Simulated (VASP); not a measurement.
# Sn8Se15 (a cell with a defect) in VASP: single point with PBE

Aim: the single point of Sn8Se15 (a cell with a defect) with PBE.

Program: VASP 6.6.1. These are calculated values, not measurements. Logs are shortened: lines on timing, memory, paths and dates and some standing lists are left out, and cuts for length are marked.

### Step 1. The cell of the first run

The cell holds a defect, 23 atoms: a = 7.714 Å, b = 7.714 Å, c = 12.418 Å, α = 90.00°, β = 90.00°, γ = 120.00°.

### Step 2. Single point, PBE

INCAR reads:

```
ALGO = Normal
EDIFF = 1E-6
ENCUT = 520
GGA = PE
ISIF = 2
ISMEAR = -1
LASPH = T
LCHARG = T
LELF = T
LREAL = Auto
LVHAR = T
LWAVE = F
NBANDS = 118
NELM = 100
PREC = Accurate
SIGMA = 0.1
```

KPOINTS reads:

```
k-points
0
Gamma
  2 2 1
```

POSCAR reads:

```
Sn8Se15
1.0
    7.7144734200      0.0000008200      0.0000000000
   -3.8572360000      6.6809303600      0.0000000000
    0.0000000000      0.0000000000     12.4177280000
Sn Se
8 15
Direct
   -0.0185616990     -0.0372374761     -0.0391324403
    0.0087359785      0.0176518818      0.5033656720
    0.0033136051      0.4651853604      0.0166840504
    0.0083457017      0.5177250483      0.5019284526
    0.4920187511     -0.0161894224     -0.0024614809
    0.5088498475      0.0178276941      0.5061403342
    0.4621183116      0.4651474351      0.0165776702
    0.5091390372      0.5176700543      0.5019398879
    0.1286179979      0.2568308307      0.1271921885
    0.3422664791      0.1798888260      0.3753717266
    0.1745365638      0.3492945939      0.6299243308
    0.3702038263      0.1920526973      0.8656072995
    0.1527995590      0.8080742627      0.1201611921
    0.3419179260      0.6839490121      0.3753239723
    0.1739829801      0.8506684775      0.6331782271
    0.3234790564      0.6468016432      0.8740276804
    0.6587485456      0.3173726331      0.1327895087
    0.8375364926      0.1799469907      0.3753487756
    0.8220976864      0.1922285156      0.8656743810
    0.6554839245      0.8080304945      0.1201563603
    0.8436425585      0.6874951632      0.3743453714
    0.6764822081      0.8506223144      0.6331798377
    0.6794023703      0.3590030600      0.6308989052
```

Potentials or basis: VASP PAW PBE potentials, release 64 (Sn_d, Se).

Started as:

```bash
> cat potpaw_PBE.64/Sn_d/POTCAR potpaw_PBE.64/Se/POTCAR > POTCAR
> mpirun -np 1 vasp_std > vasp.out
```

OUTCAR:

```text
EDIFF = 1E-6
   ENCUT = 520
   GGA = PE
   ISIF = 2
   ISMEAR = -1
   LASPH = T
   LREAL = Auto
   NELM = 100
   PREC = Accurate

 ion  position               nearest neighbor table
   1  0.981  0.963  0.961-   9 2.85  12 2.87  19 2.87  20 2.94  13 2.94
   2  0.009  0.018  0.503-  11 2.72  21 2.73  18 2.74  10 2.74  15 2.74  22 2.74
   3  0.003  0.465  0.017-  13 2.63   9 2.64  19 2.64  17 2.72  16 2.78   7 3.54
   4  0.008  0.518  0.502-  23 2.72  14 2.73  21 2.74  11 2.74  18 2.75  15 2.76
   5  0.492  0.984  0.998-  16 2.72  13 2.73  20 2.73  19 2.77  12 2.77  17 2.79
   6  0.509  0.018  0.506-  10 2.73  18 2.73  22 2.74  15 2.74  23 2.76  14 2.76
   7  0.462  0.465  0.017-  20 2.63   9 2.64  12 2.64  17 2.72  16 2.78   3 3.54
   8  0.509  0.518  0.502-  23 2.72  14 2.73  21 2.74  11 2.74  10 2.75  22 2.76
   9  0.129  0.257  0.127-   7 2.64   3 2.64   1 2.85
  10  0.342  0.180  0.375-   6 2.73   2 2.74   8 2.75
  11  0.175  0.349  0.630-   2 2.72   8 2.74   4 2.74
  12  0.370  0.192  0.866-   7 2.64   5 2.77   1 2.87
  13  0.153  0.808  0.120-   3 2.63   5 2.73   1 2.94
  14  0.342  0.684  0.375-   8 2.73   4 2.73   6 2.76
  15  0.174  0.851  0.633-   6 2.74   2 2.74   4 2.76
  16  0.323  0.647  0.874-   5 2.72   7 2.78   3 2.78
  17  0.659  0.317  0.133-   7 2.72   3 2.72   5 2.79
  18  0.838  0.180  0.375-   6 2.73   2 2.74   4 2.75
  19  0.822  0.192  0.866-   3 2.64   5 2.77   1 2.87
  20  0.655  0.808  0.120-   7 2.63   5 2.73   1 2.94
  21  0.844  0.687  0.374-   2 2.73   4 2.74   8 2.74
  22  0.676  0.851  0.633-   6 2.74   2 2.74   8 2.76
  23  0.679  0.359  0.631-   8 2.72   4 2.72   6 2.76

  LATTYP: Found a hexagonal cell.
 ALAT       =     7.7144734200
 C/A-ratio  =     1.6096663147

  Lattice vectors:

 A1 = (   7.7144734200,   0.0000008200,   0.0000000000)
 A2 = (  -3.8572360000,   6.6809303600,   0.0000000000)
 A3 = (   0.0000000000,   0.0000000000,  12.4177280000)

Analysis of symmetry for initial positions (statically):
=====================================================================
 Subroutine PRICEL returns:
 Original cell was already a primitive cell.

 Routine SETGRP: Setting up the symmetry group for a
 hexagonal supercell.

 Subroutine GETGRP returns: Found  1 space group operations
 (whereof  1 operations were pure point group operations)
 out of a pool of 24 trial point group operations.

The static configuration has the point symmetry C_1 .

Analysis of symmetry for dynamics (positions and initial velocities):
=====================================================================
 Subroutine PRICEL returns:
 Original cell was already a primitive cell.

 Routine SETGRP: Setting up the symmetry group for a
 hexagonal supercell.

 Subroutine GETGRP returns: Found  1 space group operations
 (whereof  1 operations were pure point group operations)
 out of a pool of 24 trial point group operations.

The dynamic configuration has the point symmetry C_1 .

 Subroutine INISYM returns: Found  1 space group operations
 (whereof  1 operations are pure point group operations),
 and found     1 'primitive' translations

----------------------------------------------------------------------------------------

                                     Primitive cell

  volume of cell :     640.0080

  direct lattice vectors                    reciprocal lattice vectors
     7.714473420  0.000000820  0.000000000     0.129626468  0.074839858  0.000000000
    -3.857236000  6.680930360  0.000000000    -0.000000016  0.149679743  0.000000000
     0.000000000  0.000000000 12.417728000     0.000000000  0.000000000  0.080530029

  length of vectors
     7.714473420  7.714473413 12.417728000     0.149679743  0.149679743  0.080530029

  position of ions in fractional coordinates (direct lattice)
     0.981438301  0.962762524  0.960867560
     0.008735978  0.017651882  0.503365672
     0.003313605  0.465185360  0.016684050
     0.008345702  0.517725048  0.501928453
     0.492018751  0.983810578  0.997538519
     0.508849848  0.017827694  0.506140334
[... 15 lines left out ...]
     0.676482208  0.850622314  0.633179838
     0.679402370  0.359003060  0.630898905

  ion indices of the primitive-cell ions
   primitive index   ion index
                 1           1
                 2           2
                 3           3
                 4           4
                 5           5
                 6           6
[... 15 lines left out ...]
                22          22
                23          23

----------------------------------------------------------------------------------------

 KPOINTS: k-points

Automatic generation of k-mesh.
 Grid dimensions read from file:
 generate k-points for:    2    2    1

 Generating k-lattice:

  Cartesian coordinates                     Fractional coordinates (reciprocal lattice)
     0.064813234  0.037419929  0.000000000     0.500000000  0.000000000  0.000000000
    -0.000000008  0.074839871  0.000000000     0.000000000  0.500000000  0.000000000
     0.000000000  0.000000000  0.080530029     0.000000000  0.000000000  1.000000000

  Length of vectors
     0.074839871  0.074839871  0.080530029

  Shift w.r.t. Gamma in fractional coordinates (k-lattice)
     0.000000000  0.000000000  0.000000000

 Subroutine IBZKPT returns following result:
 ===========================================

 Found      4 irreducible k-points:

 Following reciprocal coordinates:
            Coordinates               Weight
  0.000000  0.000000  0.000000      1.000000
  0.500000 -0.000000  0.000000      1.000000
 -0.000000  0.500000  0.000000      1.000000
  0.500000  0.500000  0.000000      1.000000
   k-points           NKPTS =      4   k-points in BZ     NKDIM =      4   number of bands    NBANDS=    118
   number of dos      NEDOS =    301   number of ions     NIONS =     23
   total plane-waves  NPLWV = 345600
   dimension x,y,z NGX =    60 NGY =   60 NGZ =   96
   dimension x,y,z NGXF=   120 NGYF=  120 NGZF=  192
   ions per type =               8  15
   NGX,Y,Z   is equivalent  to a cutoff of  12.93, 12.93, 12.85 a.u.
   NGXF,Y,Z  is equivalent  to a cutoff of  25.86, 25.86, 25.70 a.u.
 SYSTEM =  unknown system
   PREC   = accura    normal or accurate (medium, high low for compatibility)
   ISTART =      0    job   : 0-new  1-cont  2-samecut
   ICHARG =      2    charge: 1-file 2-atom 10-const
   ISPIN  =      1    spin polarized calculation?
   LNONCOLLINEAR =      F non collinear calculations
   LSORBIT =      F    spin-orbit coupling
   LASPH  =      T    aspherical Exc in radial PAW
   ENCUT  =  520.0 eV  38.22 Ry    6.18 a.u.  14.34 14.34 23.09*2*pi/ulx,y,z
   NELM   =    100;   NELMIN=  2; NELMDL= -5     # of ELM steps
   EDIFF  = 0.1E-05   stopping-criterion for ELM
   LREAL  =      T    real-space projection
   EDIFFG = 0.1E-04   stopping-criterion for IOM
   NSW    =      0    number of steps for IOM
   IBRION =     -1    ionic relax: 0-MD 1-quasi-New 2-CG
   NFREE  =      0    steps in history (QN), initial steepest desc. (CG)
   ISIF   =      2    stress and relaxation
   ISYM   =      2    0-nonsym 1-usesym 2-fastsym
   POTIM  = 0.5000    time-step for ionic-motion
   TEBEG  =    0.0;   TEEND  =   0.0 temperature during run
   PSTRESS=    0.0 pullay stress
   NELECT =     202.0000    total number of electrons
   NUPDOWN=      -1.0000    fix difference up-down
   EMIN   =  10.00;   EMAX   =-10.00  energy-range for DOS
   EFERMI =   0.00;   METHOD = LEGACY
   ISMEAR =    -1;   SIGMA  =   0.10  broadening in eV -4-tet -1-fermi 0-gaus
   EFERMI_NEDOS =   21; number of points for ismear=-14 and -15
   IALGO  =     38    algorithm
   IMIX   =      4    mixing-type and parameters
     AMIX     =   0.40;   BMIX     =  1.00
     AMIX_MAG =   1.60;   BMIX_MAG =  1.00
  volume/ion in A,a.u.               =      27.83       187.78
  Fermi-wavevector in a.u.,A,eV,Ry     =   1.114629  2.106342 16.903834  1.242397
  Thomas-Fermi vector in A             =   2.251225
   LORBIT       =      0    0 simple, 1 ext, 2 COOP (PROOUT), +10 PAW based schemes
   GGA     = PE    functional components
   LHFCALC =     F    Hartree Fock is set to
   AEXX    =    0.0000 exact exchange contribution
   IVDW    =     0    specifies the selected vdW correction
   LEPSILON=     F    determine dielectric tensor
   LRPA    =     F    only Hartree local field effects (RPA)
 non-spin polarized calculation
  energy-cutoff  :      520.00
  volume of cell :      640.01
 maximum number of plane-waves:     17261
 NGX is ok and might be reduce to    60
   NGX = 29   NGY = 29   NGZ = 47

 number of electron     202.0000012 magnetization

 Free energy of the ion-electron system (eV)
  ---------------------------------------------------
  ext. energy  EPLUGINS =         0.00000000
  ---------------------------------------------------
  free energy    TOTEN  =       -89.64203722 eV

  energy without entropy =      -89.50211216  energy(sigma->0) =      -89.57207469

 E-fermi :   4.0627     XC(G=0):  -9.1061

 val. band max:        3.9708524834   @ k =   0.5000   0.5000   0.0000
 cond. band min:       4.1086129273   @ k =   0.0000   0.0000   0.0000
 fundamental gap:      0.1377604439
 Fermi energy:         4.0627051635

 k-point     1 :       0.0000    0.0000    0.0000
  band No.  band energies     occupation
      1     -17.9328      2.00000
      2     -17.8920      2.00000
      3     -17.8825      2.00000
      4     -17.8470      2.00000
      5     -17.8345      2.00000
      6     -17.8338      2.00000
[... 105 lines left out ...]
    112       7.1457      0.00000
    113       7.1743      0.00000

 k-point     2 :       0.5000   -0.0000    0.0000
  band No.  band energies     occupation
      1     -17.9286      2.00000
      2     -17.8949      2.00000
      3     -17.8685      2.00000
      4     -17.8433      2.00000
      5     -17.8379      2.00000
      6     -17.8341      2.00000
[... 105 lines left out ...]
    112       7.5722      0.00000
    113       7.6790      0.00000

 k-point     3 :      -0.0000    0.5000    0.0000
  band No.  band energies     occupation
      1     -17.9321      2.00000
      2     -17.8908      2.00000
      3     -17.8814      2.00000
      4     -17.8450      2.00000
      5     -17.8342      2.00000
      6     -17.8329      2.00000
[... 105 lines left out ...]
    112       7.4756      0.00000
    113       7.5723      0.00000

 k-point     4 :       0.5000    0.5000    0.0000
  band No.  band energies     occupation
      1     -17.9286      2.00000
      2     -17.8949      2.00000
      3     -17.8685      2.00000
      4     -17.8434      2.00000
      5     -17.8378      2.00000
      6     -17.8341      2.00000
[... 105 lines left out ...]
    112       7.5725      0.00000
    113       7.6788      0.00000
 [bands above 113 left out]

------------------------ aborting loop because EDIFF is reached ----------------------------------------

  FORCE on cell =-STRESS in cart. coord.  units (eV):
  Direction    XX          YY          ZZ          XY          YZ          ZX
  --------------------------------------------------------------------------------------
  -------------------------------------------------------------------------------------
  Total       11.5768017      6.8131198      3.6069842      0.0053678     -0.9259078      0.0012130
  in kB       28.9810271     17.0557652      9.0296189      0.0134377     -2.3178905      0.0030367
  external PRESSURE =      18.3554704 kB  Pullay stress =       0.0000000 kB

 VOLUME and BASIS-vectors are now :
 -----------------------------------------------------------------------------
  energy-cutoff  :      520.00
  volume of cell :      640.01
      direct lattice vectors                 reciprocal lattice vectors
     7.714473420  0.000000820  0.000000000     0.129626468  0.074839858  0.000000000
    -3.857236000  6.680930360  0.000000000    -0.000000016  0.149679743  0.000000000
     0.000000000  0.000000000 12.417728000     0.000000000  0.000000000  0.080530029

 POSITION                                       TOTAL-FORCE (eV/Angst)
 -----------------------------------------------------------------------------------
      3.85768      6.43215     11.93179        -0.000776     -0.010212     -0.009069
     -0.00069      0.11793      6.25066         0.001154      0.007451      0.010306
     -1.76877      3.10787      0.20718        -0.000587     -0.000919     -0.006523
     -1.93261      3.45889      6.23281        -0.000239      0.002209      0.001318
      0.00088      6.57277     12.38716         0.001441      0.004627     -0.001454
      3.85674      0.11911      6.28511         0.001359     -0.004499     -0.006784
[... 15 lines left out ...]
      1.93765      5.68295      7.86265         0.001255      0.003208      0.015003
      3.85647      2.39847      7.83433        -0.000198     -0.004585      0.016463
 -----------------------------------------------------------------------------------
    total drift:                                0.003899      0.024666     -0.000375

  FREE ENERGIE OF THE ION-ELECTRON SYSTEM (eV)
  ---------------------------------------------------
  free  energy   TOTEN  =       -89.6420372245 eV

  energy  without entropy=      -89.5021121627  energy(sigma->0) =      -89.57207469
```

Run time: 17 min. Hardware: 1 thread of AMD EPYC 7R13 (Zen 3), shared host; peak memory 0.72 GiB.

Results:

```
Free energy            : -89.6420 eV
Pressure               : 1.8 GPa
Largest force          : 0.022 eV/Å
Band gap on the k mesh : 0.14 eV
```

Forces in eV/Å, atoms in the order of the input:
```
Sn  -0.001 -0.010 -0.009
Sn   0.001  0.007  0.010
Sn  -0.001 -0.001 -0.007
Sn   0.000  0.002  0.001
Sn   0.001  0.005 -0.001
Sn   0.001 -0.004 -0.007
Sn   0.000  0.001 -0.009
Sn   0.001  0.004  0.002
Se  -0.002 -0.010  0.019
Se   0.006  0.001 -0.016
Se   0.001 -0.004  0.015
Se   0.005 -0.004 -0.012
Se  -0.004  0.008  0.009
Se  -0.001  0.001 -0.010
Se  -0.001  0.002  0.015
Se   0.000  0.001 -0.019
Se   0.000  0.001  0.015
Se  -0.006 -0.001 -0.014
Se  -0.003 -0.006 -0.011
Se   0.002  0.008  0.008
Se   0.000  0.002 -0.012
Se   0.001  0.003  0.015
Se   0.000 -0.005  0.016
```

Caveat: the k points lie up to 0.51 Å⁻¹ apart; spin-orbit coupling is left out, which moves the levels of the heavy elements.
